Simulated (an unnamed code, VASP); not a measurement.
# TiAl: VASP beside the unnamed code

Aim: how closely do two programs agree when they are given the same cell, functional and k mesh? The cell is taken from a series of runs on this material, whose earlier steps may have relaxed, scaled, displaced or heated it; both programs get it as it stands.

Method: plane waves, with VASP 6.6.1 beside it; PBEsol, in the unnamed code.

### 1. The structure

It takes space group Pm-3m (No. 221, cubic). Conventional cell: a = 3.124 Å, b = 3.124 Å, c = 3.124 Å, α = 90.00°, β = 90.00°, γ = 90.00°. Ti has 8 Al at 2.71 Å nearest. Nearest to Al lie 8 Ti at 2.71 Å. Farther neighbours are not listed.

### 2. The unnamed code: zone-centre phonons, PBEsol

The unnamed code runs on its PAW soft_1 files.

Second derivatives magnify differences that forces hide, and they need a tight electronic threshold.

Input file input.yaml:

```yaml
crystal:
  lattice:
    - [3.123794829, 0.0, 0.0]
    - [0.0, 3.123794829, 0.0]
    - [0.0, 0.0, 3.123794829]
  atoms:
    - { symbol: Ti, position: [0.5, 0.5, 0.5] }
    - { symbol: Al, position: [0.0, 0.0, 0.0] }
kpoints:
  mp_grid: { grid: [16, 16, 16] }
hamiltonian:
  xc: pbesol
  pseudopotentials: { kind: paw, paw: { folder: soft_1 }, xc_functional: pbe }
scf:
  occupations: { method: methfessel_paxton, width: 0.2 }
output:
  eigenvalues: true
phonons:
  method: dfpt
  qmesh: [4, 4, 4]
  temperatures: { t_max: 1000, t_step: 50 }
  qpath:
    path:
      - [[0.0, 0.0, 0.0], [0.0, 0.5, 0.0], [0.5, 0.5, 0.0], [0.0, 0.0, 0.0], [0.5, 0.5, 0.5], [0.0, 0.5, 0.0]]
      - [[0.5, 0.5, 0.5], [0.5, 0.5, 0.0]]
    npoints: 10
```

Launch:

```
$ dft run input.yaml --threads 4 --pin off --max-ram 10240MiB --backend cpu --events-out ev --progress --plain --runs-dir out
```

Numbers of over 12 decimals in the logs are rounded to 6 here.

The program printed:

```text
Engine: dft, aarch64-unknown-linux-gnu
Pseudopotentials: kind: paw
Pseudopotential: Ti, paw, valence charge 12, recommended cutoff 420 eV (normal), soft_1/Ti.paw
Pseudopotential: Al, paw, valence charge 3, recommended cutoff 420 eV (normal), soft_1/Al.paw
Functional definition: PBEsol
  exchange = pbesol_x
  correlation = pbesol_c
Crystal: 2 atoms, lattice volume = 30.482 Å³
Basis set: ecut = 420 eV, 619 PW (Γ), exchange–correlation on 48×48×48 points (8 copies of the dense FFT grid, shifted against one another)
Bands: 12, of which v1, the nominal top of the filled ones, is band 8 counted from 1 (7 counted from 0)
Symmetry: 48 space group operations
k-points: 165 of 4096
Non-local potential: Ti, projectors of the file, l = 0: 3, l = 1: 2, l = 2: 3, l = 3: 1
Non-local potential: Al, projectors of the file, l = 0: 2, l = 1: 2, l = 2: 1
PAW form: soft (Blöchl's): semilocal exchange-correlation on the pseudo side does not see the compensation charge
PAW frozen core: Ti, regenerated for the run's functional, and the local potential with it (the file was generated under x = pbe(κ = 0.804, μ = 0.219515), c = pbe(β = 0.066725))
PAW frozen core: Al, regenerated for the run's functional, and the local potential with it (the file was generated under x = pbe(κ = 0.804, μ = 0.219515), c = pbe(β = 0.066725))
PAW one-centre angular grid: Ti, 590 points (default); XC on 64 Gauss nodes
PAW one-centre angular grid: Al, 110 points (default); XC on 64 Gauss nodes
Initial density: superposition of atomic densities (chi_scale 0.1, normalization cell, long waves kept (reshape's long-wave potential 0.00 eV rms))
Initial wavefunctions: pseudopotential atomic-orbital guess
Functional: x = pbesol(κ = 0.804, μ = 0.123457), c = pbesol(β = 0.046)
SCF iter   1: F=—  HF=-2999.210587 eV  |F-HF|=—  |Δ(HF+E_count)|=         —  Δρ=4.57e-2  dr2=5.88e-1  ethr=3.10e-3  ⟨swp⟩=5.0  Hψ=10009  notcnv=0
preconditioner: auto → none  [metal: Δε(μ)=0.025 eV  Ē_g=5.818 eV  σ=0.200 eV  W_gap=0.11  n_scr=6 (ndim 8)  ℏωp=17.8 eV  f_vac=0.000  D(μ)=2.17/eV (n_scr^D=26)  sad-step TF]
SCF iter   2: F=—  HF=-2999.063317 eV  |F-HF|=—  |Δ(HF+E_count)|=   1.47e-1  S|Δr|=    0.00e0  Δρ=2.61e-2  dr2=2.01e-1  ethr=3.10e-3  ⟨swp⟩=2.0  Hψ=3898  notcnv=0  defer=16
SCF iter   3: F=—  HF=-2998.977722 eV  |F-HF|=—  |Δ(HF+E_count)|=   8.56e-2  S|Δr|=    0.00e0  Δρ=1.34e-3  dr2=4.57e-4  ethr=1.34e-3  ⟨swp⟩=2.6  Hψ=3516  notcnv=0  defer=17
SCF iter   4: F=—  HF=-2998.977629 eV  |F-HF|=—  |Δ(HF+E_count)|=   9.29e-5  S|Δr|=    0.00e0  Δρ=1.23e-4  dr2=1.71e-6  ethr=3.04e-6  ⟨swp⟩=2.3  Hψ=2694  notcnv=0  defer=17
SCF iter   5: F=—  HF=-2998.977633 eV  |F-HF|=—  |Δ(HF+E_count)|=   4.37e-6  S|Δr|=    0.00e0  Δρ=3.74e-5  dr2=2.71e-7  ethr=1.14e-8  ⟨swp⟩=2.0  Hψ=3242  notcnv=0  defer=18
SCF iter   6: F=—  HF=-2998.977633 eV  |F-HF|=—  |Δ(HF+E_count)|=   6.13e-8  S|Δr|=    0.00e0  Δρ=4.05e-6  dr2=4.14e-9  ethr=1.81e-9  ⟨swp⟩=2.0  Hψ=3047  notcnv=0  defer=18
SCF iter   7: F=-2998.977633 eV  HF=-2998.977633 eV  |F-HF|=1.36e-12  |Δ(HF+E_count)|=   1.49e-9  S|Δr|=    0.00e0  Δρ=1.94e-7  dr2=5.13e-12  ethr=1.00e-12  ⟨swp⟩=3.8  Hψ=8866  notcnv=0
the search or the solves at the SCF's close seem to have found levels that the self-consistency loop had missed (the run counts 2). By its estimate they hold under 1e-12 electrons; where the run keeps them, the occupations were computed again with them
SCF 1 converged in 7 iterations: F = -2998.977633 eV  dr2 = 5.13e-12
  greatest PAW one-centre occupation: 0.998 electrons in one spin orbital (limit 2), on the Ti atom at site 0 (counted from 0), in its partial waves of l = 0
phonons: the bands overlap, so this run is a metal and interpolates without the dipole-dipole term. If the crystal is really an insulator or semiconductor, its LO-TO splitting is missing
NSCF: frozen V_eff on 165 k-points
NSCF: frozen V_eff on 405 k-points
DFPT response loops at q = (0, 0, 0) (fractional): preconditioner auto → Kerker (q_TF=auto, 2.424 Å⁻¹) (partly filled bands, converged f_vac=0.000); β = 1.00, the filter's whole step (`scf.mixing.beta` (0.50) is not read by the response loops under this deck's `scf.mixing.preconditioner`; to damp them name `kerker` or `kerker_dos`, under which they read `scf.mixing.beta`, and type it under 1.00, their step now; both keys bind the ground state too); Broyden in place of MSR1
NSCF: frozen V_eff on 2592 k-points
DFPT response loops at q = (0, 0, 0.25) (fractional): mixed as the last ones told, above
NSCF: frozen V_eff on 1458 k-points
DFPT response loops at q = (0, 0, -0.5) (fractional): mixed as the last ones told, above
NSCF: frozen V_eff on 4608 k-points
DFPT response loops at q = (0, 0.25, 0.25) (fractional): mixed as the last ones told, above
NSCF: frozen V_eff on 2592 k-points
DFPT response loops at q = (0, 0.25, -0.5) (fractional): mixed as the last ones told, above
NSCF: frozen V_eff on 1458 k-points
DFPT response loops at q = (0, -0.5, -0.5) (fractional): mixed as the last ones told, above
NSCF: frozen V_eff on 4352 k-points
DFPT response loops at q = (0.25, 0.25, 0.25) (fractional): mixed as the last ones told, above
NSCF: frozen V_eff on 4608 k-points
DFPT response loops at q = (0.25, 0.25, -0.5) (fractional): mixed as the last ones told, above
NSCF: frozen V_eff on 2592 k-points
DFPT response loops at q = (0.25, -0.5, -0.5) (fractional): mixed as the last ones told, above
NSCF: frozen V_eff on 810 k-points
DFPT response loops at q = (-0.5, -0.5, -0.5) (fractional): mixed as the last ones told, above
SCF converged after 7 iterations
Stability not checked: this state was not tested for a lower state beside it, because cold or Methfessel-Paxton smearing, or corrected tetrahedra, fill the levels in a way that the test cannot read (fill_not_monotonic; see scf.lower_state_search)
Free energy (F): -2998.977633 eV
Harris-Foulkes:  -2998.977633 eV  (|F-HF|=1.36e-12)
Internal energy: -2998.974762 eV  (E = F + TS)
E sigma→0 (E₀):  -2998.976915 eV
Entropy (-TS):   -0.002871 eV (-1.436 meV/atom)
Fermi energy:    12.011563 eV
--- Per-component energies (eV) ---
  E_band       = -152.576309
  E_kinetic    = 306.317936
  E_local      = -1054.693675  (includes V_loc(G=0)·N_el)
  E_nonlocal   = 73.431659
  E_hartree    = 437.928934
  E_xc         = -153.833019
  E_vxc        = -175.854332  (∫ρ·V_xc dr)
  E_paw        = -1474.662795  (= ΣΔE_a)
  E_vpaw       = -177.635636  (= ΣTr[D̂ρ^β])
  E_aug_tail   = -0.000075  (compensation charges beyond the density's cutoff)
  E_ewald      = -1133.622251
  E_core_change = 0.158524  (= ΣΔE_core)
  E_smearing   = -0.002871  (= −TS)
  E_closure    = 0.000000  (closes the sum)
  Σ components = -2998.977633   (vs F -2998.977633, Δ=0.00e0)
--- Band table (eV; the first three rows and the last of 165) ---
  k-point 0: bands = [... 4 lower, 2.5235, 10.4437, 10.4437, 13.9259, 13.9259, 13.9259, 16.6806, 16.6806]
  k-point 1: bands = [... 4 lower, 2.5888, 10.4157, 10.4739, 13.8067, 13.8067, 13.9342, 16.4050, 16.8454]
  k-point 2: bands = [... 4 lower, 2.7833, 10.3035, 10.5619, 13.5185, 13.5185, 13.9580, 15.8211, 17.2719]
  k-point 164: bands = [... 4 lower, 8.7477, 8.7477, 8.7477, 12.9714, 15.0446, 15.0446, 15.0612, 15.0612]
--- Phonons (Γ-DFPT): 2 representative perturbations + reference (Σ response iterations 6) ---
  ASR residual: 8.949e-5 → 0.000e0 eV/Å²; symmetrization residual: 2.773e-6 eV/Å²
  ASR residual per site (eV/Å²): 8.95e-5 9.36e-6
  Γ frequencies (cm⁻¹): 0.00 0.00 0.00 338.56 338.56 338.56
--- Phonons (arbitrary-q DFPT): 10 irreducible q on the 4×4×4 mesh ---
  q = [0.0000, 0.0000, 0.0000] (star 1, of the zone-centre solve; hermiticity 7.63e-7, symmetrization 7.57e-13): -0.00 -0.00 -0.00 338.56 338.56 338.56
  q = [0.0000, 0.0000, 0.2500] (star 6, 4 solved perturbations in 4032 linear systems a pass and spin channel, the states on 1296 of 4096 k-point pairs; hermiticity 6.85e-7, symmetrization 2.02e-14): 117.56 117.56 136.20 320.10 320.10 320.21
  q = [0.0000, 0.0000, -0.5000] (star 3, 4 solved perturbations in 2268 linear systems a pass and spin channel, the states on 729 of 4096 k-point pairs; hermiticity 1.24e-13, symmetrization 2.58e-13): 215.41 215.41 226.57 273.41 277.28 277.28
  q = [0.0000, 0.2500, 0.2500] (star 12, 4 solved perturbations in 7056 linear systems a pass and spin channel, the states on 2304 of 4096 k-point pairs; hermiticity 6.99e-7, symmetrization 6.50e-14): -70.70 156.73 225.01 281.33 311.60 358.26
  q = [0.0000, 0.2500, -0.5000] (star 12, 6 solved perturbations on 1296 of 4096 k-point pairs; hermiticity 1.97e-7, symmetrization 7.74e-15): 79.99 117.99 217.75 285.37 339.50 341.76
  q = [0.0000, -0.5000, -0.5000] (star 3, 4 solved perturbations in 2268 linear systems a pass and spin channel, the states on 729 of 4096 k-point pairs; hermiticity 4.46e-7, symmetrization 1.88e-14): -121.81 -121.81 221.58 297.31 361.54 361.54
  q = [0.2500, 0.2500, 0.2500] (star 8, 2 solved perturbations on 2176 of 4096 k-point pairs; hermiticity 3.54e-7, symmetrization 7.80e-13): 114.94 114.94 194.43 314.62 331.86 331.86
  q = [0.2500, 0.2500, -0.5000] (star 12, 4 solved perturbations in 7056 linear systems a pass and spin channel, the states on 2304 of 4096 k-point pairs; hermiticity 2.88e-7, symmetrization 3.56e-14): 117.37 122.16 223.63 277.13 338.07 346.08
  q = [0.2500, -0.5000, -0.5000] (star 6, 4 solved perturbations in 4032 linear systems a pass and spin channel, the states on 1296 of 4096 k-point pairs; hermiticity 3.29e-7, symmetrization 2.14e-13): 78.69 78.69 233.24 275.66 332.02 332.02
  q = [-0.5000, -0.5000, -0.5000] (star 1, 2 solved perturbations on 405 of 4096 k-point pairs; hermiticity 5.38e-13, symmetrization 1.14e-12): 207.54 207.54 207.54 254.78 254.78 254.78
  sum rule: each row above includes the acoustic sum rule's correction from the zone centre's row sums; it moved no ω² by more than (0.71 cm⁻¹)²
  mesh force constants: q→R imaginary residual 4.18e-18; ASR residual 8.949e-5 → 0.000e0 eV/Å²; symmetrization residual 1.998e-15 eV/Å²
  interpolated dispersion: 62 rows × 6 modes
  density of states and harmonic sums: on the 20×20×20 q-mesh, interpolated from the force constants of a 4×4×4 supercell (no non-analytic term)
  largest difference from the sums on the solved wave vectors: F 1.07e-2 eV, S 1.51e-5 and C_V 3.39e-6 eV/K
  zero-point energy: 0.084022 eV/cell   skipped modes (ω ≤ 0): 115, of them read as no rigid motion or as one in doubt: 112 (3.673e-1 modes/cell left out, lowest -121.81 cm⁻¹)   left out of the sums: 6.13e-2 of the cell's modes: C_V's classical limit lies that fraction below 3 k_B per atom; for a crystal, a wire or a layer, F and S can be off by more, and a phonons.interpolated_qmesh denser along its periods is the remedy for the sampling
```

The job ended after 5.3 min (4 threads of Arm Neoverse V1, shared host; peak memory 2.2 GiB).

The column dr2 measures how far the density is from self-consistency, as an energy; F and HF (Harris–Foulkes) agree once it is small.

(Continued in part 2 of 2.)

[Lines on the potential files, build, host, timing and source positions are cut from VASP's logs without a mark.]

[Logs are printed without paths, hosts, clocks, repeated set-up lines and the standing remarks that a program may print on its own settings, such as how far it seeks lower states.]

[Hosts, paths, dates, database ids (printed as entryN), source tags and the programs' standing remarks are cut or masked in the printed files.]

[VASP runs that did not converge can be left out without a line of their own.]
